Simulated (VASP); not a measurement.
# Li2HfN2 (P-3m1) in VASP: further runs

Runs on Li2HfN2. Level: r2SCAN. Tasks: single point.

All numbers are computed with VASP 6.6.1; they aren't measurements. Logs are shortened: lines on timing, memory, paths and dates and some standing lists are left out, and cuts for length are marked.

**1. The cell of the first run**

Symmetry: P-3m1, No. 164, trigonal system. Conventional cell: a = 3.237 Å, b = 3.237 Å, c = 5.424 Å, α = 90.00°, β = 90.00°, γ = 120.00°. Li (site symmetry 3m) has 4 N at 2.07 to 2.15 Å and 3 Li at 2.26 Å and 3 Hf at 2.79 Å within 2.8 Å. Hf (site symmetry -3m) has 6 N at 2.22 Å and 6 Li at 2.79 Å within 2.9 Å. N (site symmetry 3m) has 4 Li at 2.07 to 2.15 Å and 3 Hf at 2.22 Å within 2.7 Å.

**2. Single point, r2SCAN**

POSCAR reads:

```
Li2HfN2
1.0
    3.2371210000      0.0000000000      0.0000000000
   -1.6185605000      2.8034290211      0.0000000000
    0.0000000000      0.0000000000      5.4235950000
Li Hf N
2 1 2
Direct
    0.6666666667      0.3333333333      0.3827890000
    0.3333333333      0.6666666667      0.6172110000
    0.0000000000      0.0000000000      0.0000000000
    0.6666666667      0.3333333333      0.7793850000
    0.3333333333      0.6666666667      0.2206150000
```

INCAR.step1 reads:

```
SYSTEM = Li2HfN2
ALGO = Normal ; EDIFF = 1E-5
ENCUT = 830 ; GGA = PE
GGA_COMPAT = .False. ; ISMEAR = -1
LASPH = .True. ; LCHARG = .False.
LREAL = .False. ; LWAVE = .True.
NBANDS = 21 ; NELM = 120
PREC = Accurate ; SIGMA = 0.01
```

INCAR.step2 reads:

```
SYSTEM = Li2HfN2
ALGO = Normal ; EDIFF = 1E-6
ENCUT = 830 ; GGA_COMPAT = .False.
ISIF = 2 ; ISMEAR = -1
ISTART = 1 ; LASPH = .True.
LCHARG = .True. ; LELF = .True.
LMIXTAU = .True. ; LREAL = .False.
LVHAR = .True. ; LWAVE = .False.
METAGGA = R2SCAN ; NBANDS = 21
NELM = 120 ; PREC = Accurate
SIGMA = 0.01
```

KPOINTS reads:

```
k-points
0
Gamma
  12 12 4
  0 0 0
```

Potentials or basis: VASP PAW PBE potentials, release 64 (Li_sv, Hf_pv, N).

Started as:

```bash
> cat potpaw_PBE.64/Li_sv/POTCAR potpaw_PBE.64/Hf_pv/POTCAR potpaw_PBE.64/N/POTCAR > POTCAR
> cp INCAR.step1 INCAR
> mpirun -np 1 vasp_std > vasp.out
> cp INCAR.step2 INCAR
> mpirun -np 1 vasp_std > vasp.out
```

OUTCAR:

```text
SYSTEM = Li2HfN2
   EDIFF = 1E-6
   ENCUT = 830
   ISIF = 2
   ISMEAR = -1
   ISTART = 1
   LASPH = .True.
   LREAL = .False.
   METAGGA = R2SCAN
   NELM = 120
   PREC = Accurate

 ion  position               nearest neighbor table
   1  0.667  0.333  0.383-   5 2.07   5 2.07   5 2.07   4 2.15   2 2.26   2 2.26   2 2.26   3 2.79
                             3 2.79   3 2.79
   2  0.333  0.667  0.617-   4 2.07   4 2.07   4 2.07   5 2.15   1 2.26   1 2.26   1 2.26   3 2.79
                             3 2.79   3 2.79
   3  0.000  0.000  0.000-   4 2.22   5 2.22   5 2.22   4 2.22   4 2.22   5 2.22   1 2.79   2 2.79
                             2 2.79   1 2.79   2 2.79   1 2.79
   4  0.667  0.333  0.779-   2 2.07   2 2.07   2 2.07   1 2.15   3 2.22   3 2.22   3 2.22
   5  0.333  0.667  0.221-   1 2.07   1 2.07   1 2.07   2 2.15   3 2.22   3 2.22   3 2.22

  LATTYP: Found a hexagonal cell.
 ALAT       =     3.2371210000
 C/A-ratio  =     1.6754378350

  Lattice vectors:

 A1 = (   3.2371210000,   0.0000000000,   0.0000000000)
 A2 = (  -1.6185605000,   2.8034290211,   0.0000000000)
 A3 = (   0.0000000000,   0.0000000000,   5.4235950000)

Analysis of symmetry for initial positions (statically):
=====================================================================
 Subroutine PRICEL returns:
 Original cell was already a primitive cell.

 Routine SETGRP: Setting up the symmetry group for a
 hexagonal supercell.

 Subroutine GETGRP returns: Found 12 space group operations
 (whereof 12 operations were pure point group operations)
 out of a pool of 24 trial point group operations.

The static configuration has the point symmetry D_3d.

Analysis of symmetry for dynamics (positions and initial velocities):
=====================================================================
 Subroutine PRICEL returns:
 Original cell was already a primitive cell.

 Routine SETGRP: Setting up the symmetry group for a
 hexagonal supercell.

 Subroutine GETGRP returns: Found 12 space group operations
 (whereof 12 operations were pure point group operations)
 out of a pool of 24 trial point group operations.

The dynamic configuration has the point symmetry D_3d.

 Subroutine INISYM returns: Found 12 space group operations
 (whereof 12 operations are pure point group operations),
 and found     1 'primitive' translations

----------------------------------------------------------------------------------------

                                     Primitive cell

  volume of cell :      49.2193

  direct lattice vectors                    reciprocal lattice vectors
     3.237121000  0.000000000  0.000000000     0.308916472  0.178353008  0.000000000
    -1.618560500  2.803429021  0.000000000     0.000000000  0.356706017  0.000000000
     0.000000000  0.000000000  5.423595000     0.000000000  0.000000000  0.184379549

  length of vectors
     3.237121000  3.237121000  5.423595000     0.356706017  0.356706017  0.184379549

  position of ions in fractional coordinates (direct lattice)
     0.666666667  0.333333333  0.382789000
     0.333333333  0.666666667  0.617211000
     0.000000000  0.000000000  0.000000000
     0.666666667  0.333333333  0.779385000
     0.333333333  0.666666667  0.220615000

  ion indices of the primitive-cell ions
   primitive index   ion index
                 1           1
                 2           2
                 3           3
                 4           4
                 5           5

----------------------------------------------------------------------------------------

 KPOINTS: k-points

Automatic generation of k-mesh.
 Grid dimensions read from file:
 generate k-points for:   12   12    4

 Generating k-lattice:

  Cartesian coordinates                     Fractional coordinates (reciprocal lattice)
     0.025743039  0.014862751  0.000000000     0.083333333  0.000000000  0.000000000
     0.000000000  0.029725501  0.000000000     0.000000000  0.083333333  0.000000000
     0.000000000  0.000000000  0.046094887     0.000000000  0.000000000  0.250000000

  Length of vectors
     0.029725501  0.029725501  0.046094887

  Shift w.r.t. Gamma in fractional coordinates (k-lattice)
     0.000000000  0.000000000  0.000000000

 Subroutine IBZKPT returns following result:
 ===========================================

 Found     69 irreducible k-points:

 Following reciprocal coordinates:
            Coordinates               Weight
  0.000000  0.000000  0.000000      1.000000
  0.083333  0.000000  0.000000      6.000000
  0.166667 -0.000000  0.000000      6.000000
  0.250000  0.000000  0.000000      6.000000
  0.333333  0.000000  0.000000      6.000000
  0.416667  0.000000  0.000000      6.000000
[... 16 lines left out ...]
  0.166667 -0.000000  0.250000      6.000000
  0.000000  0.166667  0.250000      6.000000
 [... further k-points ...]
   k-points           NKPTS =     69   k-points in BZ     NKDIM =     69   number of bands    NBANDS=     21
   number of dos      NEDOS =    301   number of ions     NIONS =      5
   total plane-waves  NPLWV =  48600
   dimension x,y,z NGX =    30 NGY =   30 NGZ =   54
   dimension x,y,z NGXF=    60 NGYF=   60 NGZF=  108
   ions per type =               2   1   2
   NGX,Y,Z   is equivalent  to a cutoff of  15.41, 15.41, 16.55 a.u.
   NGXF,Y,Z  is equivalent  to a cutoff of  30.81, 30.81, 33.10 a.u.
 SYSTEM =  Li2HfN2
   PREC   = accura    normal or accurate (medium, high low for compatibility)
   ISTART =      1    job   : 0-new  1-cont  2-samecut
   ICHARG =      0    charge: 1-file 2-atom 10-const
   ISPIN  =      1    spin polarized calculation?
   LNONCOLLINEAR =      F non collinear calculations
   LSORBIT =      F    spin-orbit coupling
   LASPH  =      T    aspherical Exc in radial PAW
   ENCUT  =  830.0 eV  61.00 Ry    7.81 a.u.   7.60  7.60 12.74*2*pi/ulx,y,z
   NELM   =    120;   NELMIN=  2; NELMDL=  0     # of ELM steps
   EDIFF  = 0.1E-05   stopping-criterion for ELM
   LREAL  =      F    real-space projection
   EDIFFG = 0.1E-04   stopping-criterion for IOM
   NSW    =      0    number of steps for IOM
   IBRION =     -1    ionic relax: 0-MD 1-quasi-New 2-CG
   NFREE  =      0    steps in history (QN), initial steepest desc. (CG)
   ISIF   =      2    stress and relaxation
   ISYM   =      2    0-nonsym 1-usesym 2-fastsym
   POTIM  = 0.5000    time-step for ionic-motion
   TEBEG  =    0.0;   TEEND  =   0.0 temperature during run
   PSTRESS=    0.0 pullay stress
   NELECT =      26.0000    total number of electrons
   NUPDOWN=      -1.0000    fix difference up-down
   EMIN   =  10.00;   EMAX   =-10.00  energy-range for DOS
   EFERMI =   0.00;   METHOD = LEGACY
   ISMEAR =    -1;   SIGMA  =   0.01  broadening in eV -4-tet -1-fermi 0-gaus
   EFERMI_NEDOS =   21; number of points for ismear=-14 and -15
   IALGO  =     38    algorithm
   IMIX   =      4    mixing-type and parameters
     AMIX     =   0.40;   BMIX     =  1.00
     AMIX_MAG =   1.60;   BMIX_MAG =  1.00
  volume/ion in A,a.u.               =       9.84        66.43
  Fermi-wavevector in a.u.,A,eV,Ry     =   1.323389  2.500842 23.828661  1.751357
  Thomas-Fermi vector in A             =   2.453000
   LORBIT       =      0    0 simple, 1 ext, 2 COOP (PROOUT), +10 PAW based schemes
   METAGGA = R2SCAN    functional components
   LHFCALC =     F    Hartree Fock is set to
   AEXX    =    0.0000 exact exchange contribution
   IVDW    =     0    specifies the selected vdW correction
   LEPSILON=     F    determine dielectric tensor
   LRPA    =     F    only Hartree local field effects (RPA)
 non-spin polarized calculation
  energy-cutoff  :      830.00
  volume of cell :       49.22
 maximum number of plane-waves:      2714
   NGX = 15   NGY = 15   NGZ = 25

 number of electron      26.0000008 magnetization

 Free energy of the ion-electron system (eV)
  ---------------------------------------------------
  ext. energy  EPLUGINS =         0.00000000
  ---------------------------------------------------
  free energy    TOTEN  =       -75.33922354 eV

  energy without entropy =      -75.33922354  energy(sigma->0) =      -75.33922354

 E-fermi :   4.3227     XC(G=0): -11.7549

 val. band max:        4.1264595371   @ k =   0.0000   0.0000   0.0000
 cond. band min:       6.4639806843   @ k =   0.5000   0.0000   0.5000
 fundamental gap:      2.3375211471
 Fermi energy:         4.3226976292

 k-point     1 :       0.0000    0.0000    0.0000
  band No.  band energies     occupation
      1     -41.8347      2.00000
      2     -41.6505      2.00000
      3     -26.7179      2.00000
      4     -26.2966      2.00000
      5     -26.2966      2.00000
      6     -10.7098      2.00000
[... 13 lines left out ...]
     20      12.7295      0.00000
     21      14.1344      0.00000

 k-point     2 :       0.0833    0.0000    0.0000
  band No.  band energies     occupation
      1     -41.8312      2.00000
      2     -41.6526      2.00000
      3     -26.7085      2.00000
      4     -26.3425      2.00000
      5     -26.3060      2.00000
      6     -10.6032      2.00000
[... 13 lines left out ...]
     20      13.3274      0.00000
     21      14.0820      0.00000

 k-point     3 :       0.1667   -0.0000    0.0000
  band No.  band energies     occupation
      1     -41.8215      2.00000
      2     -41.6590      2.00000
      3     -26.6828      2.00000
      4     -26.4655      2.00000
      5     -26.3316      2.00000
      6     -10.3139      2.00000
[... 13 lines left out ...]
     20      13.8256      0.00000
     21      14.7065      0.00000

 k-point     4 :       0.2500    0.0000    0.0000
  band No.  band energies     occupation
      1     -41.8066      2.00000
      2     -41.6693      2.00000
      3     -26.6542      2.00000
      4     -26.6219      2.00000
      5     -26.3663      2.00000
      6      -9.9408      2.00000
[... 13 lines left out ...]
     20      13.9218      0.00000
     21      15.8071      0.00000

 k-point     5 :       0.3333    0.0000    0.0000
  band No.  band energies     occupation
      1     -41.7888      2.00000
      2     -41.6824      2.00000
      3     -26.7895      2.00000
      4     -26.6088      2.00000
      5     -26.4007      2.00000
      6      -9.7125      2.00000
[... 13 lines left out ...]
     20      13.9359      0.00000
     21      16.1641      0.00000

 k-point     6 :       0.4167    0.0000    0.0000
  band No.  band energies     occupation
      1     -41.7720      2.00000
      2     -41.6959      2.00000
      3     -26.9018      2.00000
      4     -26.5825      2.00000
      5     -26.4257      2.00000
      6      -9.7284      2.00000
[... 13 lines left out ...]
     20      14.3682      0.00000
     21      15.7100      0.00000

 k-point     7 :       0.5000    0.0000    0.0000
  band No.  band energies     occupation
      1     -41.7640      2.00000
      2     -41.7027      2.00000
      3     -26.9424      2.00000
      4     -26.5727      2.00000
      5     -26.4348      2.00000
      6      -9.7575      2.00000
[... 13 lines left out ...]
     20      14.8025      0.00000
     21      15.3539      0.00000
[... 291 lines left out ...]
      1     -41.8349      2.00000
      2     -41.6502      2.00000
      3     -26.7177      2.00000
      4     -26.2966      2.00000
      5     -26.2966      2.00000
      6     -10.6842      2.00000
[... 13 lines left out ...]
     20      12.5004      0.00000
     21      13.3487      0.00000

 k-point    21 :       0.0833    0.0000    0.2500
  band No.  band energies     occupation
      1     -41.8315      2.00000
      2     -41.6524      2.00000
      3     -26.7083      2.00000
      4     -26.3425      2.00000
      5     -26.3060      2.00000
      6     -10.5770      2.00000
[... 13 lines left out ...]
     20      13.1134      0.00000
     21      13.4888      0.00000

 k-point    22 :       0.0000    0.0833    0.2500
  band No.  band energies     occupation
      1     -41.8315      2.00000
      2     -41.6524      2.00000
      3     -26.7083      2.00000
      4     -26.3425      2.00000
      5     -26.3060      2.00000
      6     -10.5774      2.00000
[... 13 lines left out ...]
     20      13.2458      0.00000
     21      13.3612      0.00000

 k-point    23 :       0.1667   -0.0000    0.2500
  band No.  band energies     occupation
      1     -41.8217      2.00000
      2     -41.6589      2.00000
      3     -26.6827      2.00000
      4     -26.4656      2.00000
      5     -26.3315      2.00000
      6     -10.2853      2.00000
[... 13 lines left out ...]
     20      13.9017      0.00000
     21      14.2356      0.00000

 k-point    24 :       0.0000    0.1667    0.2500
  band No.  band energies     occupation
      1     -41.8217      2.00000
      2     -41.6588      2.00000
      3     -26.6828      2.00000
      4     -26.4656      2.00000
      5     -26.3315      2.00000
      6     -10.2891      2.00000
[... 13 lines left out ...]
     20      13.0566      0.00000
     21      14.4984      0.00000

 [... further k-points ...]

------------------------ aborting loop because EDIFF is reached ----------------------------------------

  FORCE on cell =-STRESS in cart. coord.  units (eV):
  Direction    XX          YY          ZZ          XY          YZ          ZX
  --------------------------------------------------------------------------------------
  -------------------------------------------------------------------------------------
  Total       -0.0012361     -0.0012361     -0.0063315      0.0000000      0.0000000      0.0000000
  in kB       -0.0402380     -0.0402380     -0.2061016      0.0000000      0.0000000      0.0000000
  external PRESSURE =      -0.0955259 kB  Pullay stress =       0.0000000 kB

 VOLUME and BASIS-vectors are now :
 -----------------------------------------------------------------------------
  energy-cutoff  :      830.00
  volume of cell :       49.22
      direct lattice vectors                 reciprocal lattice vectors
     3.237121000  0.000000000  0.000000000     0.308916472  0.178353008  0.000000000
    -1.618560500  2.803429021  0.000000000     0.000000000  0.356706017  0.000000000
     0.000000000  0.000000000  5.423595000     0.000000000  0.000000000  0.184379549

 POSITION                                       TOTAL-FORCE (eV/Angst)
 -----------------------------------------------------------------------------------
      1.61856      0.93448      2.07609         0.000000      0.000000      0.026862
     -0.00000      1.86895      3.34750        -0.000000     -0.000000     -0.026862
      0.00000      0.00000      0.00000         0.000000      0.000000     -0.000000
      1.61856      0.93448      4.22707         0.000000     -0.000000     -0.010650
     -0.00000      1.86895      1.19653        -0.000000      0.000000      0.010650
 -----------------------------------------------------------------------------------
    total drift:                               -0.000000      0.000000      0.000000

  FREE ENERGIE OF THE ION-ELECTRON SYSTEM (eV)
  ---------------------------------------------------
  free  energy   TOTEN  =       -75.3392235382 eV

  energy  without entropy=      -75.3392235382  energy(sigma->0) =      -75.33922354
```

It took 4.6 min on 1 thread of Intel Xeon 6975P-C (Granite Rapids), shared host; peak memory 0.32 GiB.

Results:

```yaml
Free_energy: -75.3392 eV
Pressure: 0.0 GPa
Largest_force: 0.027 eV/Å
Band_gap_on_the_k_mesh: 2.34 eV (least direct gap 3.18 eV)
```

Forces in eV/Å, atoms in the order of the input:
```
Li   0.000  0.000  0.027
Li   0.000  0.000 -0.027
Hf   0.000  0.000  0.000
N    0.000  0.000 -0.011
N    0.000  0.000  0.011
```

Levels at points of the mesh, in eV from the valence-band top:
```csv
k point,band 9,band 10,band 11,band 12,band 13,band 14,band 15,band 16,band 17,band 18
"(0.00, 0.00, 0.00)",-2.90,-2.90,-0.41,0.00,0.00,3.96,3.96,4.48,5.42,8.03
"(0.50, 0.00, 0.00)",-3.04,-2.70,-2.59,-1.41,-1.24,2.48,6.31,6.71,7.53,9.22
"(0.00, 0.00, 0.50)",-2.83,-2.83,-2.02,-0.19,-0.19,3.87,3.87,4.95,7.22,7.92
"(0.50, 0.00, 0.50)",-3.22,-2.85,-2.73,-0.91,-0.84,2.34,5.17,6.52,6.69,8.69
```

Caveat: the PAW data sets were made with another functional, which shifts forces and pressure a little; spin-orbit coupling is left out, which moves the levels of the heavy elements. A k mesh can miss the band edges.

**3. Single point, r2SCAN**

POSCAR is that of step 2.

INCAR.step1 reads:

```
  PREC = Accurate
  ENCUT = 830
  ISMEAR = -1
  SIGMA = 0.01
  LREAL = False
  LASPH = True
  NELM = 120
  NBANDS = 21
  GGA = PE
  ALGO = Normal
  EDIFF = 1E-5
  LWAVE = True
  LCHARG = False
  GGA_COMPAT = False
```

INCAR.step2 reads:

```
  PREC = Accurate
  ENCUT = 830
  EDIFF = 1E-6
  ISMEAR = -1
  SIGMA = 0.01
  LREAL = False
  LASPH = True
  NELM = 120
  ALGO = Normal
  ISIF = 2
  LWAVE = False
  LCHARG = False
  METAGGA = R2SCAN
  LMIXTAU = True
  NBANDS = 21
  ISTART = 1
  GGA_COMPAT = False
```

KPOINTS reads:

```
regular mesh
0
Gamma
  12 12 4
```

Potentials or basis: VASP PAW PBE potentials, release 64 (Li_sv, Hf_pv, N).

Started as:

```bash
> cat potpaw_PBE.64/Li_sv/POTCAR potpaw_PBE.64/Hf_pv/POTCAR potpaw_PBE.64/N/POTCAR > POTCAR
> cp INCAR.step1 INCAR
> mpirun -np 1 vasp_std > vasp.out
> cp INCAR.step2 INCAR
> mpirun -np 1 vasp_std > vasp.out
```

Run time: 5 min. Hardware: 1 thread of Intel Xeon 6975P-C (Granite Rapids), shared host; peak memory 0.31 GiB.

The run converged. Its results:

* Free energy: -75.3392 eV
* Pressure: 0.0 GPa
* Largest force: 0.027 eV/Å
* Band gap on the k mesh: 2.34 eV (least direct gap 3.18 eV)

Forces on the atoms (eV/Å):
```
Li   0.000  0.000  0.027
Li   0.000  0.000 -0.027
Hf   0.000  0.000  0.000
N    0.000  0.000 -0.011
N    0.000  0.000  0.011
```

Levels at points of the mesh, in eV from the valence-band top:
```csv
k point,band 9,band 10,band 11,band 12,band 13,band 14,band 15,band 16,band 17,band 18
"(0.00, 0.00, 0.00)",-2.90,-2.90,-0.41,0.00,0.00,3.96,3.96,4.48,5.42,8.03
"(0.50, 0.00, 0.00)",-3.04,-2.70,-2.59,-1.41,-1.24,2.48,6.31,6.71,7.53,9.22
"(0.00, 0.00, 0.50)",-2.83,-2.83,-2.02,-0.19,-0.19,3.87,3.87,4.95,7.22,7.92
"(0.50, 0.00, 0.50)",-3.22,-2.85,-2.73,-0.91,-0.84,2.34,5.17,6.52,6.69,8.69
```

Caveat: the PAW data sets were made with another functional, which shifts forces and pressure a little; spin-orbit coupling is left out, which moves the levels of the heavy elements. A k mesh can miss the band edges.
